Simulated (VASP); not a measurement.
# Ta3Os (Fm-3m) in VASP: a series of runs

The runs below take Ta3Os through single point, with PBEsol.

Program: VASP 6.6.1. These are calculated values, not measurements. Logs are shortened: lines on timing, memory, paths and dates and some standing lists are left out, and cuts for length are marked.

**1. The cell of the first run**

It takes space group Fm-3m (No. 225, cubic). The conventional cell has a = 6.280 Å, b = 6.280 Å, c = 6.280 Å, α = 90.00°, β = 90.00°, γ = 90.00°. Within 3.6 Å of Ta (site symmetry -43m) lie 10 Ta at 2.72 to 3.14 Å and 4 Os at 2.72 Å. Ta (site symmetry m-3m) has 8 Ta at 2.72 Å and 6 Os at 3.14 Å within 3.6 Å. Os (site symmetry m-3m) has 14 Ta at 2.72 to 3.14 Å within 3.6 Å.

**2. Single point, PBEsol**

Contents of INCAR:

```
ALGO     = Normal         # electronic algorithm
EDIFF    = 1E-6           # SCF threshold, eV
ENCUT    = 600            # plane-wave cutoff, eV
GGA      = PS             # functional
GGA_COMPAT= F            
ISIF     = 2              # what is computed and relaxed
ISMEAR   = -1             # smearing method
LASPH    = T              # aspherical terms in the spheres
LCHARG   = F              # write CHGCAR
LREAL    = F              # projectors in reciprocal space
LWAVE    = F              # write WAVECAR
NBANDS   = 28             # bands
NELM     = 120            # most SCF steps
PREC     = Accurate       # precision mode
SIGMA    = 0.1            # smearing width, eV
```

Contents of KPOINTS:

```
k-points
0
Gamma
  6 6 6
```

Contents of POSCAR:

```
Ta3Os
1.0
    0.0000000000      3.1401453387      3.1401453387
    3.1401453387      0.0000000000      3.1401453387
    3.1401453387      3.1401453387      0.0000000000
Ta Os
3 1
Direct
    0.2500000000      0.2500000000      0.2500000000
    0.7500000000      0.7500000000      0.7500000000
    0.5000000000      0.5000000000      0.5000000000
    0.0000000000      0.0000000000      0.0000000000
```

Potentials or basis: VASP PAW PBE potentials, release 64 (Ta_pv, Os).

Started as:

```bash
> cat potpaw_PBE.64/Ta_pv/POTCAR potpaw_PBE.64/Os/POTCAR > POTCAR
> mpirun -np 1 vasp_std > vasp.out
```

OUTCAR:

```text
EDIFF = 1E-6
   ENCUT = 600
   GGA = PS
   ISIF = 2
   ISMEAR = -1
   LASPH = T
   LREAL = F
   NELM = 120
   PREC = Accurate

 ion  position               nearest neighbor table
   1  0.250  0.250  0.250-   4 2.72   4 2.72   4 2.72   3 2.72   4 2.72   3 2.72   3 2.72   3 2.72
                             2 3.14   2 3.14   2 3.14   2 3.14   2 3.14   2 3.14
   2  0.750  0.750  0.750-   3 2.72   3 2.72   3 2.72   3 2.72   4 2.72   4 2.72   4 2.72   4 2.72
                             1 3.14   1 3.14   1 3.14   1 3.14   1 3.14   1 3.14
   3  0.500  0.500  0.500-   1 2.72   1 2.72   1 2.72   1 2.72   2 2.72   2 2.72   2 2.72   2 2.72
                             4 3.14   4 3.14   4 3.14   4 3.14   4 3.14   4 3.14
   4  0.000  0.000  0.000-   2 2.72   2 2.72   2 2.72   1 2.72   2 2.72   1 2.72   1 2.72   1 2.72
                             3 3.14   3 3.14   3 3.14   3 3.14   3 3.14   3 3.14

  LATTYP: Found a face centered cubic cell.
 ALAT       =     6.2802906774

  Lattice vectors:

 A1 = (   0.0000000000,   3.1401453387,   3.1401453387)
 A2 = (   3.1401453387,   0.0000000000,   3.1401453387)
 A3 = (   3.1401453387,   3.1401453387,   0.0000000000)

Analysis of symmetry for initial positions (statically):
=====================================================================
 Subroutine PRICEL returns:
 Original cell was already a primitive cell.

 Routine SETGRP: Setting up the symmetry group for a
 face centered cubic supercell.

 Subroutine GETGRP returns: Found 48 space group operations
 (whereof 48 operations were pure point group operations)
 out of a pool of 48 trial point group operations.

The static configuration has the point symmetry O_h .

Analysis of symmetry for dynamics (positions and initial velocities):
=====================================================================
 Subroutine PRICEL returns:
 Original cell was already a primitive cell.

 Routine SETGRP: Setting up the symmetry group for a
 face centered cubic supercell.

 Subroutine GETGRP returns: Found 48 space group operations
 (whereof 48 operations were pure point group operations)
 out of a pool of 48 trial point group operations.

The dynamic configuration has the point symmetry O_h .

 Subroutine INISYM returns: Found 48 space group operations
 (whereof 48 operations are pure point group operations),
 and found     1 'primitive' translations

----------------------------------------------------------------------------------------

                                     Primitive cell

  volume of cell :      61.9269

  direct lattice vectors                    reciprocal lattice vectors
     0.000000000  3.140145339  3.140145339    -0.159228299  0.159228299  0.159228299
     3.140145339  0.000000000  3.140145339     0.159228299 -0.159228299  0.159228299
     3.140145339  3.140145339  0.000000000     0.159228299  0.159228299 -0.159228299

  length of vectors
     4.440836126  4.440836126  4.440836126     0.275791503  0.275791503  0.275791503

  position of ions in fractional coordinates (direct lattice)
     0.250000000  0.250000000  0.250000000
     0.750000000  0.750000000  0.750000000
     0.500000000  0.500000000  0.500000000
     0.000000000  0.000000000  0.000000000

  ion indices of the primitive-cell ions
   primitive index   ion index
                 1           1
                 2           2
                 3           3
                 4           4

----------------------------------------------------------------------------------------

 KPOINTS: k-points

Automatic generation of k-mesh.
 Grid dimensions read from file:
 generate k-points for:    6    6    6

 Generating k-lattice:

  Cartesian coordinates                     Fractional coordinates (reciprocal lattice)
    -0.026538050  0.026538050  0.026538050     0.166666667  0.000000000  0.000000000
     0.026538050 -0.026538050  0.026538050     0.000000000  0.166666667  0.000000000
     0.026538050  0.026538050 -0.026538050     0.000000000  0.000000000  0.166666667

  Length of vectors
     0.045965251  0.045965251  0.045965251

  Shift w.r.t. Gamma in fractional coordinates (k-lattice)
     0.000000000  0.000000000  0.000000000

 Subroutine IBZKPT returns following result:
 ===========================================

 Found     16 irreducible k-points:

 Following reciprocal coordinates:
            Coordinates               Weight
  0.000000  0.000000  0.000000      1.000000
  0.166667  0.000000  0.000000      8.000000
  0.333333  0.000000  0.000000      8.000000
  0.500000  0.000000  0.000000      4.000000
  0.166667  0.166667  0.000000      6.000000
  0.333333  0.166667  0.000000     24.000000
[... 8 lines left out ...]
 -0.333333  0.333333  0.166667     24.000000
 -0.333333  0.500000  0.166667     12.000000
   k-points           NKPTS =     16   k-points in BZ     NKDIM =     16   number of bands    NBANDS=     28
   number of dos      NEDOS =    301   number of ions     NIONS =      4
   total plane-waves  NPLWV =  46656
   dimension x,y,z NGX =    36 NGY =   36 NGZ =   36
   dimension x,y,z NGXF=    72 NGYF=   72 NGZF=   72
   ions per type =               3   1
   NGX,Y,Z   is equivalent  to a cutoff of  13.48, 13.48, 13.48 a.u.
   NGXF,Y,Z  is equivalent  to a cutoff of  26.95, 26.95, 26.95 a.u.
 SYSTEM =  unknown system
   PREC   = accura    normal or accurate (medium, high low for compatibility)
   ISTART =      0    job   : 0-new  1-cont  2-samecut
   ICHARG =      2    charge: 1-file 2-atom 10-const
   ISPIN  =      1    spin polarized calculation?
   LNONCOLLINEAR =      F non collinear calculations
   LSORBIT =      F    spin-orbit coupling
   LASPH  =      T    aspherical Exc in radial PAW
   ENCUT  =  600.0 eV  44.10 Ry    6.64 a.u.   8.87  8.87  8.87*2*pi/ulx,y,z
   NELM   =    120;   NELMIN=  2; NELMDL= -5     # of ELM steps
   EDIFF  = 0.1E-05   stopping-criterion for ELM
   LREAL  =      F    real-space projection
   EDIFFG = 0.1E-04   stopping-criterion for IOM
   NSW    =      0    number of steps for IOM
   IBRION =     -1    ionic relax: 0-MD 1-quasi-New 2-CG
   NFREE  =      0    steps in history (QN), initial steepest desc. (CG)
   ISIF   =      2    stress and relaxation
   ISYM   =      2    0-nonsym 1-usesym 2-fastsym
   POTIM  = 0.5000    time-step for ionic-motion
   TEBEG  =    0.0;   TEEND  =   0.0 temperature during run
   PSTRESS=    0.0 pullay stress
   NELECT =      41.0000    total number of electrons
   NUPDOWN=      -1.0000    fix difference up-down
   EMIN   =  10.00;   EMAX   =-10.00  energy-range for DOS
   EFERMI =   0.00;   METHOD = LEGACY
   ISMEAR =    -1;   SIGMA  =   0.10  broadening in eV -4-tet -1-fermi 0-gaus
   EFERMI_NEDOS =   21; number of points for ismear=-14 and -15
   IALGO  =     38    algorithm
   IMIX   =      4    mixing-type and parameters
     AMIX     =   0.40;   BMIX     =  1.00
     AMIX_MAG =   1.60;   BMIX_MAG =  1.00
  volume/ion in A,a.u.               =      15.48       104.48
  Fermi-wavevector in a.u.,A,eV,Ry     =   1.426844  2.696343 27.699865  2.035883
  Thomas-Fermi vector in A             =   2.547077
   LORBIT       =      0    0 simple, 1 ext, 2 COOP (PROOUT), +10 PAW based schemes
   GGA     = PS    functional components
   LHFCALC =     F    Hartree Fock is set to
   AEXX    =    0.0000 exact exchange contribution
   IVDW    =     0    specifies the selected vdW correction
   LEPSILON=     F    determine dielectric tensor
   LRPA    =     F    only Hartree local field effects (RPA)
 non-spin polarized calculation
  energy-cutoff  :      600.00
  volume of cell :       61.93
 maximum number of plane-waves:      2085
   NGX = 17   NGY = 17   NGZ = 17

 number of electron      41.0000003 magnetization

 Free energy of the ion-electron system (eV)
  ---------------------------------------------------
  ext. energy  EPLUGINS =         0.00000000
  ---------------------------------------------------
  free energy    TOTEN  =       -50.79871357 eV

  energy without entropy =      -50.74173631  energy(sigma->0) =      -50.77022494

 E-fermi :   7.2367     XC(G=0): -13.5399

 val. band max:        7.0848351310   @ k =   0.1667   0.1667   0.0000
 cond. band min:       7.2377837783   @ k =   0.5000   0.3333   0.1667
 fundamental gap:      0.1529486473
 Fermi energy:         7.2366636921

 k-point     1 :       0.0000    0.0000    0.0000
  band No.  band energies     occupation
      1     -26.8436      2.00000
      2     -26.8436      2.00000
      3     -26.8436      2.00000
      4     -26.8231      2.00000
      5     -26.8231      2.00000
      6     -26.8231      2.00000
[... 20 lines left out ...]
     27      12.6628      0.00000
     28      13.5836      0.00000

 k-point     2 :       0.1667    0.0000    0.0000
  band No.  band energies     occupation
      1     -26.9826      2.00000
      2     -26.9370      2.00000
      3     -26.9370      2.00000
      4     -26.7403      2.00000
      5     -26.7403      2.00000
      6     -26.6393      2.00000
[... 20 lines left out ...]
     27      12.1628      0.00000
     28      12.1628      0.00000

 k-point     3 :       0.3333    0.0000    0.0000
  band No.  band energies     occupation
      1     -27.0161      2.00000
      2     -27.0161      2.00000
      3     -26.9951      2.00000
      4     -26.6832      2.00000
      5     -26.6832      2.00000
      6     -26.6081      2.00000
[... 20 lines left out ...]
     27      11.7178      0.00000
     28      11.7178      0.00000

 k-point     4 :       0.5000    0.0000    0.0000
  band No.  band energies     occupation
      1     -27.0456      2.00000
      2     -27.0456      2.00000
      3     -26.9541      2.00000
      4     -26.6721      2.00000
      5     -26.6651      2.00000
      6     -26.6651      2.00000
[... 330 lines left out ...]
     27      11.1061      0.00000
     28      11.8860      0.00000

 k-point    15 :      -0.3333    0.3333    0.1667
  band No.  band energies     occupation
      1     -27.2259      2.00000
      2     -27.0026      2.00000
      3     -26.9714      2.00000
      4     -26.7949      2.00000
      5     -26.5276      2.00000
      6     -26.5033      2.00000
[... 20 lines left out ...]
     27      11.4352      0.00000
     28      11.7889      0.00000

 k-point    16 :      -0.3333    0.5000    0.1667
  band No.  band energies     occupation
      1     -27.2691      2.00000
      2     -27.1120      2.00000
      3     -26.8686      2.00000
      4     -26.7839      2.00000
      5     -26.4850      2.00000
      6     -26.4642      2.00000
[... 20 lines left out ...]
     27      11.4812      0.00000
     28      11.5368      0.00000

------------------------ aborting loop because EDIFF is reached ----------------------------------------

  FORCE on cell =-STRESS in cart. coord.  units (eV):
  Direction    XX          YY          ZZ          XY          YZ          ZX
  --------------------------------------------------------------------------------------
  -------------------------------------------------------------------------------------
  Total        6.8036290      6.8036290      6.8036290      0.0000000     -0.0000000      0.0000000
  in kB      176.0240318    176.0240318    176.0240318      0.0000000     -0.0000000      0.0000000
  external PRESSURE =     176.0240318 kB  Pullay stress =       0.0000000 kB

 VOLUME and BASIS-vectors are now :
 -----------------------------------------------------------------------------
  energy-cutoff  :      600.00
  volume of cell :       61.93
      direct lattice vectors                 reciprocal lattice vectors
     0.000000000  3.140145339  3.140145339    -0.159228299  0.159228299  0.159228299
     3.140145339  0.000000000  3.140145339     0.159228299 -0.159228299  0.159228299
     3.140145339  3.140145339  0.000000000     0.159228299  0.159228299 -0.159228299

 POSITION                                       TOTAL-FORCE (eV/Angst)
 -----------------------------------------------------------------------------------
      1.57007      1.57007      1.57007        -0.000000      0.000000      0.000000
      4.71022      4.71022      4.71022         0.000000     -0.000000     -0.000000
      3.14015      3.14015      3.14015        -0.000000      0.000000      0.000000
      0.00000      0.00000      0.00000        -0.000000     -0.000000     -0.000000
 -----------------------------------------------------------------------------------
    total drift:                                0.000000      0.000000      0.000000

  FREE ENERGIE OF THE ION-ELECTRON SYSTEM (eV)
  ---------------------------------------------------
  free  energy   TOTEN  =       -50.7987135736 eV

  energy  without entropy=      -50.7417363146  energy(sigma->0) =      -50.77022494
```

Wall time 52 s (1 thread of Intel Xeon 8481C, shared host); peak memory 0.21 GiB.

What came out:

- Free energy: -50.7987 eV
- Pressure: 17.6 GPa
- Band gap on the k mesh: zero (an odd number of electrons rules out a gap without spin polarisation)

Levels at points of the mesh, in eV from the Fermi level:
```csv
k point,band 16,band 17,band 18,band 19,band 20,band 21,band 22,band 23,band 24,band 25
"(0.00, 0.00, 0.00)",-2.16,-2.16,-2.16,-0.26,-0.26,-0.26,1.61,1.61,4.81,4.81
"(0.50, 0.00, 0.00)",-3.27,-2.71,-2.71,-2.19,-1.77,-1.77,2.18,2.18,3.19,3.19
"(0.50, 0.50, 0.00)",-3.21,-1.87,-0.23,-0.23,0.63,0.63,0.79,1.52,1.66,1.66
```

Caveat: the cell stands under pressure; the PAW data sets were made with another functional, which shifts forces and pressure a little; spin-orbit coupling is left out, which moves the levels of the heavy elements.

**3. Single point, PBEsol**

This run uses another cell than the first one, of 15.90 Å³/atom.

Contents of INCAR:

```
PREC = Accurate ; ENCUT = 600
EDIFF = 1E-6 ; ISMEAR = -1
SIGMA = 0.1 ; LREAL = F
LASPH = T ; NELM = 120
ALGO = Normal ; ISIF = 2
LWAVE = F ; LCHARG = F
GGA = PS ; NBANDS = 28
GGA_COMPAT = F
```

Contents of KPOINTS:

```
Automatic mesh
0
Gamma
  6 6 6
```

Contents of POSCAR:

```
Ta3Os
1.0
    0.0000000000      3.1681838342      3.1681838342
    3.1681838342      0.0000000000      3.1681838342
    3.1681838342      3.1681838342      0.0000000000
Ta Os
3 1
Direct
    0.2500000000      0.2500000000      0.2500000000
    0.7500000000      0.7500000000      0.7500000000
    0.5000000000      0.5000000000      0.5000000000
    0.0000000000      0.0000000000      0.0000000000
```

Potentials or basis: VASP PAW PBE potentials, release 64 (Ta_pv, Os).

Started as:

```bash
> cat potpaw_PBE.64/Ta_pv/POTCAR potpaw_PBE.64/Os/POTCAR > POTCAR
> mpirun -np 1 vasp_std > vasp.out
```

Wall time 34 s (1 thread of Intel Xeon 8481C, shared host); peak memory 0.21 GiB.

It converged, with:

| Quantity | Value |
| --- | --- |
| Free energy | -50.9376 eV |
| Pressure | 9.1 GPa |
| Band gap on the k mesh | zero (an odd number of electrons rules out a gap without spin polarisation) |

Levels at points of the mesh, in eV from the Fermi level:
```tsv
k point	band 17	band 18	band 19	band 20	band 21	band 22	band 23	band 24	band 25	band 26
(0.00, 0.00, 0.00)	-2.10	-2.10	-0.23	-0.23	-0.23	1.56	1.56	4.70	4.70	5.27
(0.50, 0.00, 0.00)	-2.60	-2.60	-2.11	-1.68	-1.68	2.12	2.12	3.09	3.09	3.81
(0.50, 0.50, 0.00)	-1.75	-0.21	-0.21	0.63	0.63	0.77	1.43	1.55	1.55	3.11
```

Caveat: the cell stands under pressure; the PAW data sets were made with another functional, which shifts forces and pressure a little; spin-orbit coupling is left out, which moves the levels of the heavy elements.

The gap in the log of VASP goes by the Fermi energy; the results here count the filled bands.